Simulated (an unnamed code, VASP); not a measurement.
# Te: VASP beside the unnamed code, part 2 of 2

Aim: how closely do two programs agree when they are given the same cell, functional and k mesh?

VASP 6.6.1 and the unnamed code.

So far: Starting point; VASP: band structure, PBE0.

## 3. The unnamed code: band structure, PBE0

Level of this step: the unnamed code beside VASP: Kohn-Sham DFT, plane waves, PBE0 (unnamed code).

The unnamed code runs on its default PAW (the set named soft_2) files.

The same cell, functional, mesh and smearing now go to the unnamed code, which takes its cutoff from its data sets.

The input, input.yaml:

```yaml
crystal:
  lattice:
    - [4.4572, 0.0, 0.0]
    - [-2.2286, 3.8600484297, 0.0]
    - [0.0, 0.0, 5.929]
  atoms:
    - { symbol: Te, position: [0.7367, 0.7367, 0.0] }
    - { symbol: Te, position: [0.0, 0.2633, 0.6666666667] }
    - { symbol: Te, position: [0.2633, 0.0, 0.3333333333] }
hamiltonian:
  xc: pbe0
  pseudopotentials: { kind: paw }
kpoints:
  mp_grid: { grid: [4, 4, 3] }
  band_path:
    path:
      - [0.0, 0.0, 0.0]
      - [0.44444, 0.0, 0.0]
      - [0.38889, 0.22222, 0.0]
      - [0.18519, 0.18519, 0.0]
      - [0.0, 0.0, 0.11111]
      - [0.0, 0.0, 0.5]
      - [0.44444, 0.0, 0.5]
      - [0.38889, 0.22222, 0.5]
      - [0.35185, 0.2963, 0.5]
      - [0.33333, 0.33333, 0.5]
      - [0.18519, 0.18519, 0.5]
      - [0.5, 0.0, 0.38889]
      - [0.33333, 0.33333, 0.0]
      - [0.33333, 0.33333, 0.5]
    npoints: 1
scf:
  occupations: { method: gaussian, width: 0.03 }
  n_extra_bands: 7
output:
  forces: true
  stress: true
  eigenvalues: true
```

Run with:

```console
$ dft run input.yaml --threads 4 --pin off --max-ram 9216MiB --backend cpu --events-out ev --progress --plain --runs-dir out
```

Numbers of over 12 decimals in the logs are rounded to 6 here.

The program printed:

```text
Warning: output.stress: scf.convergence.dr2_threshold = 1e-7 eV (the SCF's general default) is looser than the 3e-10 eV advised for a printed stress (1e-10 eV for each atom of the cell: 3). What an SCF threshold leaves in a stress goes as its square root, and in the free energy as the threshold itself, and one threshold admits the most on a small cell: [figures from the program's tests cut] Set scf.convergence.dr2_threshold to 3e-10 eV or tighter. The threshold is an SCF's pass mark: one that does not reach it within its budget of iterations ends unconverged, or closes short of it on a stop that the run arms, and scf.convergence.dr2_threshold's page says what that costs each kind of run
Warning: output.stress: scf.exx.energy_threshold = 1e-6 eV is looser than the 3e-8 eV advised for a stress under a hybrid functional (1e-8 eV for each atom of the cell: 3). Every SCF of the exchange loop can meet its threshold on dr2 while the loop round them stops early: no threshold on dr2 bounds what that leaves in the stress. Set scf.exx.energy_threshold to 3e-8 eV or tighter. The threshold is the loop's pass mark: a loop that does not reach it within its budget of cycles ends unconverged, and scf.exx.energy_threshold's page has the law
scf.n_extra_bands = 7 over 24 filled bands (N_el = 48.0): the run solves 31 bands
Engine: dft, aarch64-unknown-linux-gnu
Pseudopotentials: kind: paw
Pseudopotential: Te, paw, valence charge 16, recommended cutoff 420 eV (normal), Te.paw
Functional definition: PBE0
  parameter a = 0.25
  parameter kappa = 0.804
  parameter beta = 0.066725
  exchange = (1 - a)*pbe_x(kappa = kappa, mu = beta*pi^2/3) + a*exact_x
  correlation = pbe_c(beta = beta)
Crystal: 3 atoms, lattice volume = 102.008 Å³
Basis set: ecut = 420 eV, 2017 PW (Γ), exchange–correlation on 60×60×80 points (8 copies of the dense FFT grid, shifted against one another)
Bands: 31, of which v1, the nominal top of the filled ones, is band 24 counted from 1 (23 counted from 0)
Symmetry: 6 space group operations
Space group: P3121 (ITA 152), of the structure as read, at distance tolerance 4.7e-5 Å
k-points: 9 of 48 (time reversal used)
Non-local potential: Te, projectors of the file, l = 0: 2, l = 1: 2, l = 2: 2, l = 3: 2
PAW form: soft (Blöchl's): semilocal exchange-correlation on the pseudo side does not see the compensation charge
PAW frozen core: Te, regenerated for the run's functional, and the local potential with it (the file was generated under x = pbe(κ = 0.804, μ = 0.219515), c = pbe(β = 0.066725))
PAW one-centre angular grid: Te, 590 points (default); XC on 64 Gauss nodes
Initial density: superposition of atomic densities (neutral atoms: chi_scale 0, normalization atom), corrected by the library's trained network
Initial wavefunctions: pseudopotential atomic-orbital guess
Functional: x = pbe(κ = 0.804, μ = 0.219515), c = pbe(β = 0.066725), warm-up for x = 0.75 pbe(κ = 0.804, μ = 0.219515) + 0.25 exact, c = pbe(β = 0.066725)
SCF iter   1: F=—  HF=-20939.813586 eV  |F-HF|=—  |Δ(HF+E_count)|=         —  Δρ=1.33e-3  dr2=1.18e-3  ethr=1.77e-3  ⟨swp⟩=12.6  Hψ=1275  notcnv=0
preconditioner: auto → none  [insulator: Δε(μ)=0.907 eV  Ē_g=9.889 eV  σ=0.030 eV  W_gap=1.00  n_scr=22 (ndim 8)  ℏωp=15.6 eV  f_vac=0.028  D(μ)=0.00/eV (n_scr^D=0)]
SCF iter   2: F=—  HF=-20939.815209 eV  |F-HF|=—  |Δ(HF+E_count)|=   1.62e-3  Δρ=6.51e-4  dr2=2.23e-4  ethr=2.46e-6  ⟨swp⟩=5.9  Hψ=878  notcnv=0  defer=8
SCF iter   3: F=-20939.815632 eV  HF=-20939.815562 eV  |F-HF|=7.03e-5  |Δ(HF+E_count)|=   3.53e-4  Δρ=2.65e-4  dr2=3.80e-5  ethr=4.64e-7  ⟨swp⟩=3.3  Hψ=597  notcnv=0  defer=5
SCF 1 stopped early in 3 iterations: F = -20939.815632 eV  dr2 = 3.80e-5
  greatest PAW one-centre occupation: 0.998 electrons in one spin orbital (limit 2), on the Te atom at site 2 (counted from 0), in its partial waves of l = 2
Initial density: handed on by an earlier stage of this run
Initial wavefunctions: those handed on with the density
Functional: x = 0.75 pbe(κ = 0.804, μ = 0.219515) + 0.25 exact, c = pbe(β = 0.066725)
Frozen-core exchange: fock
SCF iter   1: F=—  HF=-20950.332204 eV  |F-HF|=—  |Δ(HF+E_count)|=         —  Δρ=4.08e-3  dr2=1.24e-2  ethr=7.91e-7  ⟨swp⟩=9.6  Hψ=1373  notcnv=0
preconditioner: auto → none  [insulator: Δε(μ)=1.945 eV  Ē_g=11.773 eV  σ=0.030 eV  W_gap=1.00  n_scr=22 (ndim 8)  ℏωp=15.6 eV  f_vac=0.026  D(μ)=0.00/eV (n_scr^D=0)]
SCF iter   2: F=—  HF=-20950.328494 eV  |F-HF|=—  |Δ(HF+E_count)|=   3.71e-3  Δρ=1.78e-3  dr2=6.23e-3  ethr=7.91e-7  ⟨swp⟩=4.0  Hψ=974  notcnv=0
SCF iter   3: F=—  HF=-20950.348253 eV  |F-HF|=—  |Δ(HF+E_count)|=   1.98e-2  Δρ=1.21e-3  dr2=1.57e-3  ethr=7.91e-7  ⟨swp⟩=4.0  Hψ=910  notcnv=0
iter 4 solved again at ethr=3.06e-8 eV; its pass at ethr=7.91e-7 eV (dr2=1.47e-5 eV) is discarded
SCF iter   4: F=—  HF=-20950.347915 eV  |F-HF|=—  |Δ(HF+E_count)|=   3.38e-4  Δρ=1.44e-4  dr2=3.52e-4  ethr=3.06e-8  ⟨swp⟩=3.0  Hψ=1235  notcnv=0
SCF iter   5: F=—  HF=-20950.349193 eV  |F-HF|=—  |Δ(HF+E_count)|=   1.28e-3  Δρ=2.30e-4  dr2=7.18e-5  ethr=2.90e-8  ⟨swp⟩=4.2  Hψ=800  notcnv=0
SCF iter   6: F=-20950.349288 eV  HF=-20950.349289 eV  |F-HF|=1.70e-6  |Δ(HF+E_count)|=   9.64e-5  Δρ=7.05e-5  dr2=6.29e-6  ethr=2.90e-8  ⟨swp⟩=4.0  Hψ=671  notcnv=0
SCF 2 stopped early in 6 iterations: F = -20950.349288 eV  dr2 = 6.29e-6
  Residual-converged pass: ⟨swp⟩=4.1  Hψ=783  notcnv=0  max |occ|·‖R‖ = 6.3e-6 eV (tolerance 6.7e-6 eV)  dr2=6.23e-6  dr2_onsite=9.40e-8  max |Δocc| = 0.0e0
  greatest PAW one-centre occupation: 0.998 electrons in one spin orbital (limit 2), on the Te atom at site 1 (counted from 0), in its partial waves of l = 2
hybrid outer 1: dexx = +2.795e-2 eV, tail = 2.09e-4 eV
Frozen-core exchange: fock
SCF iter   1: F=—  HF=-20950.349481 eV  |F-HF|=—  |Δ(HF+E_count)|=         —  Δρ=2.76e-5  dr2=9.62e-7  ethr=2.18e-6  ⟨swp⟩=4.2  Hψ=615  notcnv=0
preconditioner: auto → none  [insulator: Δε(μ)=2.031 eV  Ē_g=11.801 eV  σ=0.030 eV  W_gap=1.00  n_scr=22 (ndim 8)  ℏωp=15.6 eV  f_vac=0.025  D(μ)=0.00/eV (n_scr^D=0)]
SCF iter   2: F=—  HF=-20950.349484 eV  |F-HF|=—  |Δ(HF+E_count)|=   2.49e-6  Δρ=2.03e-5  dr2=3.64e-7  ethr=1.40e-9  ⟨swp⟩=4.6  Hψ=939  notcnv=0
SCF iter   3: F=—  HF=-20950.349484 eV  |F-HF|=—  |Δ(HF+E_count)|=   8.57e-8  Δρ=4.30e-6  dr2=1.38e-8  ethr=6.87e-10  ⟨swp⟩=3.8  Hψ=597  notcnv=0  defer=2
SCF iter   4: F=-20950.349484 eV  HF=-20950.349484 eV  |F-HF|=6.15e-10  |Δ(HF+E_count)|=   2.40e-9  Δρ=1.26e-6  dr2=1.12e-9  ethr=2.57e-11  ⟨swp⟩=4.8  Hψ=863  notcnv=0  defer=4
SCF 3 converged in 4 iterations: F = -20950.349484 eV  dr2 = 1.12e-9
  Residual-converged pass: ⟨swp⟩=3.6  Hψ=702  notcnv=0  max |occ|·‖R‖ = 5.3e-7 eV (tolerance 5.4e-7 eV)  dr2=1.11e-9  dr2_onsite=3.03e-10  max |Δocc| = 0.0e0
hybrid outer 2: dexx = +2.523e-6 eV, tail = 4.80e-8 eV, Δε = 1.93e-3 eV (about 6.98e-5 eV left of the loop's levels), ΔF = 3.26e-3 eV/Å (tail 1.01e-3)
Frozen-core exchange: fock
SCF iter   1: F=—  HF=-20950.349484 eV  |F-HF|=—  |Δ(HF+E_count)|=         —  Δρ=1.65e-6  dr2=1.94e-9  ethr=5.00e-10  ⟨swp⟩=7.8  Hψ=694  notcnv=0
SCF iter   2: F=-20950.349484 eV  HF=-20950.349484 eV  |F-HF|=7.64e-11  |Δ(HF+E_count)|=  6.55e-10  Δρ=9.14e-7  dr2=4.38e-10  ethr=3.81e-12  ⟨swp⟩=4.4  Hψ=744  notcnv=0  defer=3
SCF 4 converged in 2 iterations: F = -20950.349484 eV  dr2 = 4.38e-10
  Residual-converged pass: ⟨swp⟩=3.0  Hψ=564  notcnv=0  max |occ|·‖R‖ = 7.6e-7 eV (tolerance 8.1e-7 eV)  dr2=4.41e-10  dr2_onsite=7.17e-11  max |Δocc| = 0.0e0
hybrid outer 3: dexx = +1.075e-9 eV, tail = 1.05e-9 eV, Δε = 2.90e-5 eV (about 7.42e-6 eV left of the loop's levels), ΔF = 2.32e-4 eV/Å (tail 1.24e-4)
NSCF: frozen V_eff on 14 k-points
hybrid SCF converged: 3 outer / 12 inner (+3 warm-up), last move |dexx| = 1.07e-9 eV, tail = 1.05e-9 eV
Stability not checked: this state was not tested for a lower state beside it, because the functional holds exact exchange (a hybrid, or Hartree-Fock), whose exchange loop this test does not read (fock_operator; see scf.lower_state_search)
Free energy (F): -20950.349484 eV
Frozen-core exchange: fock
Harris-Foulkes:  -20950.349484 eV  (|F-HF|=7.64e-11)
Internal energy: -20950.349484 eV  (E = F + TS)
E sigma→0 (E₀):  -20950.349484 eV
Fermi energy:    8.798785 eV
--- Per-component energies (eV) ---
  E_band       = -920.743422
  E_kinetic    = 539.180060
  E_local      = -3840.989554  (includes V_loc(G=0)·N_el)
  E_nonlocal   = -934.725784
  E_hartree    = 2442.946410
  E_xc         = -287.242697
  E_vxc        = -241.195531  (∫ρ·V_xc dr)
  E_exx        = -154.847907  (= α·E_x^exact, valence–valence)
  E_paw        = -13927.264847  (= ΣΔE_a)
  E_vpaw       = -1019.209377  (= ΣTr[D̂ρ^β])
  E_aug_tail   = -0.000544  (compensation charges beyond the density's cutoff)
  E_ewald      = -4786.899832
  E_core_change = -0.504791  (= ΣΔE_core)
  E_smearing   = -0.000000  (= −TS)
  E_closure    = 0.000000  (closes the sum)
  Σ components = -20950.349484   (vs F -20950.349484, Δ=0.00e0)
--- Forces (eV/Å), atoms counted from 1 ---
  atom   1  Te     0.10681828     0.18501468     0.00000000
  atom   2  Te     0.10681828    -0.18501468     0.00000000
  atom   3  Te    -0.21363655    -0.00000000    -0.00000000
  max |Σ_I F_I| component: 2.78e-17 eV/Å
--- Stress (GPa, compression-positive) ---
        0.761192       0.000000      -0.000000
        0.000000       0.761192       0.000000
       -0.000000       0.000000      -0.378096
  P = ⅓ Tr σ = 0.3814 GPa (3.814 kbar)
--- Band table (eV; the first three rows and the last of 9) ---
  k-point 0: bands = [... 20 lower, 5.0806, 6.1766, 6.1766, 7.1538, 10.2855, 10.2855, 10.9998, 14.3389, ... 3 higher]
  k-point 1: bands = [... 20 lower, 5.2808, 6.3953, 6.5778, 7.0260, 9.8140, 9.8160, 10.1761, 13.5787, ... 3 higher]
  k-point 2: bands = [... 20 lower, 4.2955, 6.3856, 6.9325, 7.1240, 10.1449, 10.3810, 11.2657, 13.1920, ... 3 higher]
  k-point 8: bands = [... 20 lower, 3.5427, 5.4415, 7.0363, 7.7828, 9.9476, 10.9282, 12.0402, 14.2279, ... 3 higher]
```

Wall time 65 s (4 threads of Arm Neoverse V1, shared host); peak memory 0.98 GiB; 4 min of CPU time.

## 4. Comparison

Known differences besides the PAW data sets themselves: exact exchange at q = 0 is treated differently, which shows on coarse meshes; VASP keeps PBE cores, the unnamed code makes them for the functional; the data sets hold 48 valence electrons in the unnamed code (default PAW (the set named soft_2) files) and 18 in VASP; the cutoff is 420 eV in the unnamed code and 350 eV in VASP; VASP takes a coarser grid for exact exchange (PRECFOCK = Fast). Total energies have different zeros and are not compared.

Compared:

```
                     quantity  unnamed  VASP  difference
gap over the path points (eV)   1.131  1.074      +0.056
```

Forces (eV/Å; atoms numbered as in POSCAR):

```csv
atom,"unnamed code x, y, z","VASP x, y, z"
Te1,"0.107, 0.185, 0.000","0.128, 0.222, 0.000"
Te2,"0.107, -0.185, 0.000","0.128, -0.222, 0.000"
Te3,"-0.214, 0.000, 0.000","-0.256, 0.000, 0.000"
```

Levels at points of the path, from each program's valence-band top (eV; 4 filled, then empty):

```csv
k (reciprocal lattice),unnamed code,VASP
0.000 0.000 0.000,-3.06 -1.97 -1.97 -0.99 2.14 2.14 2.86,-3.07 -1.97 -1.97 -0.99 2.15 2.15 2.90
0.444 0.000 0.000,-4.17 -3.72 -1.28 -1.03 1.99 2.13 4.20,-4.16 -3.71 -1.26 -1.01 1.97 2.13 4.22
0.389 0.222 0.000,-3.74 -3.72 -2.61 -2.58 3.40 3.84 4.76,-3.74 -3.71 -2.61 -2.57 3.42 3.86 4.79
0.185 0.185 0.000,-3.46 -2.30 -1.80 -1.74 2.84 2.94 3.30,-3.46 -2.29 -1.78 -1.73 2.85 2.92 3.33
0.000 0.000 0.111,-2.88 -1.93 -1.91 -1.00 2.05 2.06 2.72,-2.88 -1.93 -1.92 -1.00 2.06 2.07 2.76
0.000 0.000 0.500,-3.02 -1.67 -1.29 -1.29 1.55 1.67 1.67,-3.00 -1.65 -1.29 -1.29 1.58 1.66 1.66
0.444 0.000 0.500,-4.06 -2.73 -2.37 -0.34 1.90 3.10 3.76,-4.06 -2.72 -2.36 -0.34 1.89 3.12 3.79
0.389 0.222 0.500,-5.31 -1.41 -0.81 -0.03 1.52 2.56 2.93,-5.29 -1.39 -0.81 -0.03 1.49 2.58 2.95
0.352 0.296 0.500,-5.63 -1.25 -0.18 0.00 1.20 2.52 2.62,-5.61 -1.23 -0.18 0.00 1.15 2.54 2.64
0.333 0.333 0.500,-5.68 -1.23 -0.03 -0.03 1.13 2.54 2.54,-5.66 -1.21 -0.03 -0.03 1.07 2.57 2.57
```

The forces differ by 25 meV/Å r.m.s., which is 16.6 % of the r.m.s. force of 0.15 eV/Å (both taken over all components). Among the levels compared (up to four filled and three empty ones at each point), filled levels agree within 23 meV and empty ones within 56 meV.

## 5. Looking for the cause

The difference is large enough to ask for its cause, so further runs change the set-up of one program at a time, as the table lists.

| run | r.m.s. force difference (meV/Å) |
| --- | --- |
| as above | 25 |
| cores kept as stored, as VASP does | 24 |
| unnamed code's larger PAW set (cutoff 430 eV) | 24 |

Wall times of the further runs, in the table's order: the unnamed code 64 s and the unnamed code 2.1 min, on 4 threads of Arm Neoverse V1, shared host.

## 6. What came out

- r.m.s. force difference (band structure, PBE0): 25 meV/Å
- difference in gap over the path points (band structure, PBE0): 0.056 eV

What this shows: The r.m.s. force difference is 25 meV/Å (band structure, PBE0), beyond the 12 meV/Å picked in this series as the mark of a large difference. For band structure, PBE0: no further run halves the r.m.s. force difference; only the unnamed code's side was varied. 1 further run on this material is not shown. Differences of this kind measure data sets and numerical settings, not the functional's error against experiment.

[Lines on the potential files, build, host, timing and source positions are cut from VASP's logs without a mark.]

[Logs are printed without paths, hosts, clocks, repeated set-up lines and the standing remarks that a program may print on its own settings, such as how far it seeks lower states.]

[Hosts, paths, dates, database ids (printed as entryN), source tags and the programs' standing remarks are cut or masked in the printed files.]
